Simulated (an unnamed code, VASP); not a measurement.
**SmS in two plane-wave programs**

Wanted: the spread between two codes on one cell, functional and k mesh. The cell is taken from a series of VASP runs on this material, whose earlier steps may have relaxed, scaled or displaced it; both programs get it as it stands.

Calculated with the unnamed code; plane waves, with VASP 6.6.1 beside it; relaxation of cell and atoms at LDA, DFT+U and relaxation of cell and atoms at r2SCAN, DFT+U.

In doubt: a part-filled 4f shell, where there is one, can sit in one of many states, so energies may not be the lowest and differences between runs may mislead; derivatives with an open 4f shell can jump between states, which bears on forces and vibrations.

## (1) Starting point

The structure is cubic, space group Fm-3m (No. 225). The conventional cell has a = 5.806 Å, b = 5.806 Å, c = 5.806 Å, α = 90.00°, β = 90.00°, γ = 90.00°. Nearest to Sm lie 6 S at 2.90 Å. Nearest to S lie 6 Sm at 2.90 Å. Farther neighbours and most contacts between anions are not listed.

## (2) VASP: relaxation of cell and atoms, LDA, DFT+U

The relaxed volume is the usual yardstick between codes: its relative difference is about their pressure difference at one cell divided by the bulk modulus.

Lines of VASP's logs that name or quote its potential files are left out.

INCAR

```
SYSTEM = SmS
PREC = Accurate
ENCUT = 450
EDIFF = 1E-07
NELM = 150
ISMEAR = 0
SIGMA = 0.05
LREAL = .FALSE.
ALGO = Normal
GGA = CA
NBANDS = 21
ISPIN = 2
MAGMOM = 5 0
LDAU = .TRUE.
LDAUTYPE = 2
LDAUL = 3 -1
LDAUU = 6 0
LDAUJ = 0 0
LDAUPRINT = 1
LASPH = .TRUE.
LMAXMIX = 6
AMIX = 0.2
BMIX = 1E-04
AMIX_MAG = 0.8
BMIX_MAG = 1E-04
LORBIT = 11
LWAVE = .FALSE.
LCHARG = .FALSE.
KPAR = 4
IBRION = 2
NSW = 50
ISIF = 3
EDIFFG = -0.002
```

POSCAR

```
SmS
1.0
    0.0000000000      2.9030378656      2.9030378656
    2.9030378656      0.0000000000      2.9030378656
    2.9030378656      2.9030378656      0.0000000000
Sm S
1 1
Direct
    0.5000000000      0.5000000000      0.5000000000
    0.0000000000      0.0000000000      0.0000000000
```

KPOINTS

```
Automatic mesh
0
Gamma
10 10 10
0 0 0
```

The projector-augmented-wave data sets are Sm and S (PBE family, release 64).

Launch:

```sh
mpirun -np 4 vasp_std
```

Numbers of over 12 decimals in the logs are rounded to 6 here.

Output:

```text
[banner, memory and clock lines left out]
running    4 mpi-ranks, on    1 nodes
 distrk:  each k-point on    1 cores,    4 groups
 distr:  one band on    1 cores,    1 groups

 POSCAR found type information on POSCAR SmS
 POSCAR found :  2 types and       2 ions
|                                                                             |
|               ----> ADVICE to this user running VASP <----                  |
|                                                                             |
|     You enforced a specific xc type in the INCAR file but a different       |
|     [... a line on the potential file left out ...]
|     I HOPE YOU KNOW WHAT YOU ARE DOING!                                     |
|                                                                             |

 LDA part: xc-table for (Slater(with rela. corr.)+CA(PZ))
 , standard interpolation
 POSCAR, INCAR and KPOINTS ok, starting setup
 FFT: planning ... GRIDC
 FFT: planning ... GRID_SOFT
 FFT: planning ... GRID
 WAVECAR not read
 entering main loop
       N       E                     dE             d eps       ncg     rms          rms(c)
DAV:   1     0.131573563507E+03    0.13157E+03   -0.72563E+03  5342   0.345E+03
DAV:   2     0.895312383062E+01   -0.12262E+03   -0.10975E+03  5217   0.340E+02
DAV:   3    -0.801823688946E+01   -0.16971E+02   -0.16621E+02  6347   0.104E+02
DAV:   4    -0.103082251414E+02   -0.22900E+01   -0.22417E+01  7409   0.259E+01
DAV:   5    -0.104131975263E+02   -0.10497E+00   -0.10477E+00  6333   0.655E+00    0.314E+01
DAV:   6    -0.155345423531E+02   -0.51213E+01   -0.67489E+00  6588   0.350E+01    0.218E+01
DAV:   7    -0.157124520690E+02   -0.17791E+00   -0.20070E+00  5322   0.254E+01    0.147E+01
DAV:   8    -0.169293422092E+02   -0.12169E+01   -0.24038E+00  7541   0.164E+01    0.105E+01
DAV:   9    -0.172273096095E+02   -0.29797E+00   -0.21463E-01  6918   0.804E+00    0.789E+00
DAV:  10    -0.173565936689E+02   -0.12928E+00   -0.27524E-02  6786   0.428E+00    0.448E+00
DAV:  11    -0.174155938666E+02   -0.59000E-01   -0.12801E-02  7061   0.197E+00    0.247E+00
DAV:  12    -0.174426182930E+02   -0.27024E-01   -0.19384E-02  6393   0.271E+00    0.467E-01
DAV:  13    -0.174429914057E+02   -0.37311E-03   -0.13731E-03  7341   0.344E-01    0.405E-01
DAV:  14    -0.174443068773E+02   -0.13155E-02   -0.32220E-04  6883   0.338E-01    0.195E-01
DAV:  15    -0.174444148167E+02   -0.10794E-03   -0.72383E-05  7032   0.132E-01    0.195E-01
DAV:  16    -0.174448223825E+02   -0.40757E-03   -0.28763E-05  6896   0.105E-01    0.895E-02
DAV:  17    -0.174448870606E+02   -0.64678E-04   -0.24378E-05  7165   0.796E-02    0.414E-02
DAV:  18    -0.174448889252E+02   -0.18646E-05   -0.58491E-06  7120   0.274E-02    0.377E-02
DAV:  19    -0.174448886764E+02    0.24881E-06   -0.32562E-07  5877   0.604E-03    0.268E-02
DAV:  20    -0.174448898097E+02   -0.11333E-05   -0.73609E-07  4983   0.173E-02    0.112E-02
DAV:  21    -0.174448901538E+02   -0.34410E-06   -0.71187E-08  3768   0.563E-03    0.269E-03
DAV:  22    -0.174448901568E+02   -0.29922E-08   -0.57408E-08  3300   0.404E-03
   1 F= -.17444890E+02 E0= -.17444653E+02  d E =-.174449E+02  mag=     5.9923
 curvature:   0.00 expect dE= 0.000E+00 dE for cont linesearch  0.000E+00
 trial: gam= 0.00000 g(F)=  0.113E-60 g(S)=  0.115E-04 ort = 0.000E+00 (trialstep = 0.100E+01)
 search vector abs. value=  0.115E-04
 bond charge predicted
       N       E                     dE             d eps       ncg     rms          rms(c)
DAV:   1    -0.174453685457E+02   -0.47839E-03   -0.38545E-03  5906   0.834E-01    0.540E-01
DAV:   2    -0.174448993802E+02    0.46917E-03   -0.17600E-03  5313   0.834E-01    0.185E-01
DAV:   3    -0.174448976618E+02    0.17183E-05   -0.18938E-04  7012   0.213E-01    0.151E-01
DAV:   4    -0.174449007549E+02   -0.30930E-05   -0.22124E-05  6398   0.863E-02    0.302E-02
DAV:   5    -0.174448965443E+02    0.42106E-05   -0.13494E-05  7633   0.365E-02    0.601E-02
DAV:   6    -0.174448953424E+02    0.12019E-05   -0.22370E-06  7516   0.992E-03    0.595E-02
DAV:   7    -0.174448952452E+02    0.97202E-07   -0.23241E-06  7443   0.113E-02    0.434E-02
DAV:   8    -0.174448963679E+02   -0.11227E-05   -0.43533E-06  7425   0.124E-02    0.125E-02
DAV:   9    -0.174448960176E+02    0.35033E-06   -0.34436E-07  5940   0.637E-03    0.704E-03
DAV:  10    -0.174448959352E+02    0.82377E-07   -0.18580E-07  4247   0.357E-03
   2 F= -.17444896E+02 E0= -.17444662E+02  d E =-.577847E-05  mag=     5.9925
 trial-energy change:   -0.000006  1 .order   -0.000002   -0.000012    0.000007
 step:   0.8034(harm=  0.6247)  dis= 0.00000  next Energy=   -17.444897 (dE=-0.643E-05)
 bond charge predicted
       N       E                     dE             d eps       ncg     rms          rms(c)
DAV:   1    -0.174449145677E+02   -0.18550E-04   -0.14625E-04  5868   0.162E-01    0.106E-01
DAV:   2    -0.174448956337E+02    0.18934E-04   -0.74464E-05  5331   0.170E-01    0.379E-02
DAV:   3    -0.174448959818E+02   -0.34804E-06   -0.60879E-06  7045   0.360E-02    0.320E-02
DAV:   4    -0.174448960877E+02   -0.10590E-06   -0.76349E-07  6315   0.160E-02    0.833E-03
DAV:   5    -0.174448959358E+02    0.15189E-06   -0.40937E-07  6164   0.557E-03    0.109E-02
DAV:   6    -0.174448958761E+02    0.59651E-07   -0.23882E-07  5141   0.344E-03
   3 F= -.17444896E+02 E0= -.17444661E+02  d E =-.571935E-05  mag=     5.9924
 curvature:  -0.24 expect dE=-0.175E-09 dE for cont linesearch -0.175E-09
 trial: gam=-0.00786 g(F)=  0.250E-58 g(S)=  0.723E-09 ort = 0.913E-07 (trialstep = 0.961E+00)
 search vector abs. value=  0.100E-09
 reached required accuracy - stopping structural energy minimisation
```

From OUTCAR (step 2):

```text
ion  position               nearest neighbor table
   1  0.500  0.500  0.500-   2 2.90   2 2.90   2 2.90   2 2.90   2 2.90   2 2.90
   2  0.000  0.000  0.000-   1 2.90   1 2.90   1 2.90   1 2.90   1 2.90   1 2.90

  LATTYP: Found a face centered cubic cell.
 ALAT       =     5.8060757312

 Subroutine GETGRP returns: Found 48 space group operations
 (whereof 48 operations were pure point group operations)

The static configuration has the point symmetry O_h .

 Found     47 irreducible k-points:

   k-points           NKPTS =     47   k-points in BZ     NKDIM =     47   number of bands    NBANDS=     21

   dimension x,y,z NGX =    28 NGY =   28 NGZ =   28
   dimension x,y,z NGXF=    56 NGYF=   56 NGZF=   56

   ENCUT  =  450.0 eV  33.07 Ry    5.75 a.u.   7.10  7.10  7.10*2*pi/ulx,y,z

   NELECT =      22.0000    total number of electrons

 k-points in reciprocal lattice and weights: Automatic mesh
   0.00000000  0.00000000  0.00000000       0.001
   0.10000000  0.00000000  0.00000000       0.008
   0.20000000  0.00000000  0.00000000       0.008
   0.30000000  0.00000000  0.00000000       0.008
   0.40000000  0.00000000  0.00000000       0.008
   0.50000000  0.00000000  0.00000000       0.004
   0.10000000  0.10000000  0.00000000       0.006
   0.20000000  0.10000000  0.00000000       0.024
   0.30000000  0.10000000  0.00000000       0.024
[...]
-0.30000000  0.40000000  0.20000000       0.024
  -0.30000000  0.50000000  0.20000000       0.012

atom =   1  type =  1  l = 3

 onsite density matrix

spin component  1

  0.9552  0.0000 -0.0088  0.0000 -0.0000 -0.0000 -0.0000
  0.0000  0.0004  0.0000  0.0000  0.0000  0.0000  0.0000
 -0.0088  0.0000  0.9597 -0.0000  0.0000 -0.0000  0.0000
  0.0000  0.0000 -0.0000  0.9484 -0.0000  0.0000 -0.0000
 -0.0000  0.0000  0.0000 -0.0000  0.9597 -0.0000  0.0088
 -0.0000  0.0000 -0.0000  0.0000 -0.0000  0.9665 -0.0000
 -0.0000  0.0000  0.0000 -0.0000  0.0088 -0.0000  0.9552

spin component  2

  0.0026 -0.0000  0.0012  0.0000  0.0000 -0.0000  0.0000
 -0.0000  0.0000 -0.0000 -0.0000  0.0000 -0.0000  0.0000
  0.0012 -0.0000  0.0019 -0.0000  0.0000  0.0000 -0.0000
  0.0000 -0.0000 -0.0000  0.0035  0.0000 -0.0000  0.0000
  0.0000  0.0000  0.0000  0.0000  0.0019  0.0000 -0.0012
 -0.0000 -0.0000  0.0000 -0.0000  0.0000  0.0010  0.0000
  0.0000  0.0000 -0.0000  0.0000 -0.0012  0.0000  0.0026

 occupancies and eigenvectors

  o =  0.0000  v =  0.0000  0.0000  0.0000  0.0000  0.0000  0.0000  0.0000 -0.0000 -1.0000  0.0000 -0.0000  0.0000 -0.0000  0.0000      0.0000  0.0000  0.0000  0.0000  0.0000  0.0000  0.0000  0.0000  0.0000  0.0000  0.0000  0.0000  0.0000  0.0000
  o =  0.0004  v = -0.0000  1.0000  0.0000  0.0000 -0.0000  0.0000 -0.0000  0.0000  0.0000  0.0000  0.0000  0.0000  0.0000  0.0000      0.0000  0.0000  0.0000  0.0000  0.0000  0.0000  0.0000  0.0000  0.0000  0.0000  0.0000  0.0000  0.0000  0.0000
  o =  0.0010  v =  0.0000  0.0000  0.0000  0.0000  0.0000  0.0000  0.0000 -0.0013  0.0000  0.0017 -0.0000  0.7905 -0.0130  0.6123      0.0000  0.0000  0.0000  0.0000  0.0000  0.0000  0.0000  0.0000  0.0000  0.0000  0.0000  0.0000  0.0000  0.0000
[...]
o =  0.0035  v =  0.0000  0.0000  0.0000  0.0000  0.0000  0.0000  0.0000  0.0003 -0.0000  0.0002  1.0000 -0.0002 -0.0000  0.0003      0.0000  0.0000  0.0000  0.0000  0.0000  0.0000  0.0000  0.0000  0.0000  0.0000  0.0000  0.0000  0.0000  0.0000
  o =  0.0035  v =  0.0000  0.0000  0.0000  0.0000  0.0000  0.0000  0.0000  0.0002  0.0000  0.0002  0.0004  0.6124  0.0000 -0.7906      0.0000  0.0000  0.0000  0.0000  0.0000  0.0000  0.0000  0.0000  0.0000  0.0000  0.0000  0.0000  0.0000  0.0000
  o =  0.0035  v =  0.0000  0.0000  0.0000  0.0000  0.0000  0.0000  0.0000 -0.7906  0.0000 -0.6124  0.0004  0.0002 -0.0000 -0.0002      0.0000  0.0000  0.0000  0.0000  0.0000  0.0000  0.0000  0.0000  0.0000  0.0000  0.0000  0.0000  0.0000  0.0000
  o =  0.9484  v = -0.7906  0.0000 -0.6124 -0.0000  0.0000 -0.0000 -0.0001  0.0000  0.0000  0.0000  0.0000  0.0000  0.0000  0.0000      0.0000  0.0000  0.0000  0.0000  0.0000  0.0000  0.0000  0.0000  0.0000  0.0000  0.0000  0.0000  0.0000  0.0000
  o =  0.9484  v = -0.0000 -0.0000 -0.0000  0.8290 -0.3425 -0.0000  0.4422  0.0000  0.0000  0.0000  0.0000  0.0000  0.0000  0.0000      0.0000  0.0000  0.0000  0.0000  0.0000  0.0000  0.0000  0.0000  0.0000  0.0000  0.0000  0.0000  0.0000  0.0000
  o =  0.9484  v = -0.0000  0.0000 -0.0000 -0.5593 -0.5076  0.0000  0.6553  0.0000  0.0000  0.0000  0.0000  0.0000  0.0000  0.0000      0.0000  0.0000  0.0000  0.0000  0.0000  0.0000  0.0000  0.0000  0.0000  0.0000  0.0000  0.0000  0.0000  0.0000
  o =  0.9665  v = -0.6124 -0.0000  0.7906  0.0000 -0.0048  0.0020 -0.0038  0.0000  0.0000  0.0000  0.0000  0.0000  0.0000  0.0000      0.0000  0.0000  0.0000  0.0000  0.0000  0.0000  0.0000  0.0000  0.0000  0.0000  0.0000  0.0000  0.0000  0.0000
  o =  0.9665  v = -0.0008  0.0000  0.0010 -0.0000 -0.0862 -0.9940 -0.0668  0.0000  0.0000  0.0000  0.0000  0.0000  0.0000  0.0000      0.0000  0.0000  0.0000  0.0000  0.0000  0.0000  0.0000  0.0000  0.0000  0.0000  0.0000  0.0000  0.0000  0.0000
  o =  0.9665  v =  0.0039 -0.0000 -0.0050  0.0000 -0.7858  0.1090 -0.6087  0.0000  0.0000  0.0000  0.0000  0.0000  0.0000  0.0000      0.0000  0.0000  0.0000  0.0000  0.0000  0.0000  0.0000  0.0000  0.0000  0.0000  0.0000  0.0000  0.0000  0.0000

 average (electrostatic) potential at core
       1 -37.5993       2 -87.1713

 E-fermi :   4.0394

 spin component 1
 k-point     1 :       0.0000    0.0000    0.0000
  band No.  band energies     occupation
    ...
      7       1.5894      1.00000
      8       1.5894      1.00000
      9       3.2667      1.00000
     10       3.2667      1.00000
     11       3.2667      1.00000
     12       4.1844      0.00002
     13       4.1845      0.00002
     14       4.1845      0.00002
     15       5.6129      0.00000
     16       5.6129      0.00000
    ...

 k-point     2 :       0.1000    0.0000    0.0000
  band No.  band energies     occupation
    ...
     10       3.2460      1.00000
     11       3.2673      1.00000
     12       3.9600      0.98761
     13       4.0156      0.74946
     14       4.0156      0.74942
     15       5.6909      0.00000
     16       5.8301      0.00000
     17       5.8301      0.00000
     18       6.5267      0.00000
     19       7.0834      0.00000
    ...

 k-point     3 :       0.2000    0.0000    0.0000
  band No.  band energies     occupation
    ...
     10       3.2001      1.00000
     11       3.2689      1.00000
     12       3.6979      1.00000
     13       3.7700      1.00000
     14       3.7700      1.00000
     15       5.8715      0.00000
     16       6.3849      0.00000
     17       6.3849      0.00000
     18       7.6784      0.00000
     19       8.1569      0.00000
    ...

 k-point     4 :       0.3000    0.0000    0.0000
  band No.  band energies     occupation
    ...
     10       3.1553      1.00000
     11       3.2707      1.00000
     12       3.5489      1.00000
     13       3.6163      1.00000
     14       3.6163      1.00000
     15       6.2819      0.00000
     16       7.1914      0.00000
     17       7.1914      0.00000
     18       8.7405      0.00000
     19       8.9092      0.00000
    ...

 k-point     5 :       0.4000    0.0000    0.0000
  band No.  band energies     occupation
    ...
     10       3.1258      1.00000
     11       3.2721      1.00000
     12       3.4803      1.00000
     13       3.5418      1.00000
     14       3.5419      1.00000
     15       6.9612      0.00000
     16       8.1020      0.00000
     17       8.1020      0.00000
     18       8.7384      0.00000
     19       9.1424      0.00000
    ...

 k-point     6 :       0.5000    0.0000    0.0000
  band No.  band energies     occupation
    ...
     10       3.1157      1.00000
     11       3.2726      1.00000
     12       3.4613      1.00000
     13       3.5200      1.00000
     14       3.5200      1.00000
     15       7.6519      0.00000
     16       8.1629      0.00000
     17       8.6104      0.00000
     18       8.6104      0.00000
     19       9.1667      0.00000
    ...

  Total        0.0000999      0.0000999      0.0000999     -0.0000000      0.0000000      0.0000000
  in kB        0.0032695      0.0032695      0.0032695     -0.0000000      0.0000000      0.0000000
  external PRESSURE =       0.0032695 kB  Pullay stress =       0.0000000 kB

  energy-cutoff  :      450.00
  volume of cell :       48.97
      direct lattice vectors                 reciprocal lattice vectors
     0.000000000  2.903747803  2.903747803    -0.172191262  0.172191262  0.172191262
     2.903747803 -0.000000000  2.903747803     0.172191262 -0.172191262  0.172191262
     2.903747803  2.903747803 -0.000000000     0.172191262  0.172191262 -0.172191262

 POSITION                                       TOTAL-FORCE (eV/Angst)
 -----------------------------------------------------------------------------------
      2.90375      2.90375      2.90375         0.000000      0.000000      0.000000
      0.00000      0.00000      0.00000        -0.000000     -0.000000     -0.000000
 -----------------------------------------------------------------------------------
    total drift:                                0.000000      0.000000      0.000000

  FREE ENERGIE OF THE ION-ELECTRON SYSTEM (eV)
  ---------------------------------------------------
  free  energy   TOTEN  =       -17.4448958761 eV

  energy  without entropy=      -17.4444262163  energy(sigma->0) =      -17.44466105

 reached required accuracy - stopping structural energy minimisation

 total charge
# of ion       s       p       d       f       tot
--------------------------------------------------
    1        2.018   5.652   0.319   5.750  13.740
    2        1.311   2.427   0.000   0.000   3.738
--------------------------------------------------
tot          3.329   8.079   0.319   5.750  17.478

 magnetization (x)
# of ion       s       p       d       f       tot
--------------------------------------------------
    1       -0.012  -0.070   0.063   5.724   5.706
    2       -0.007  -0.056   0.000   0.000  -0.063
--------------------------------------------------
tot         -0.018  -0.127   0.063   5.724   5.643

[... 6 further parts left out ...]
```

The cell holds one magnetic atom, so no antiferromagnetic order fits into it. The PAW data sets were made with PBE, a small mismatch for LDA.

(Part 1 of 2 ends here.)

[Lines on the potential files, build, host, timing and source positions are cut from VASP's logs without a mark.]

[Logs are printed without paths, hosts, clocks, repeated set-up lines and the standing remarks that a program may print on its own settings, such as how far it seeks lower states.]

[Hosts, paths, dates, database ids (printed as entryN), source tags and the programs' standing remarks are cut or masked in the printed files.]
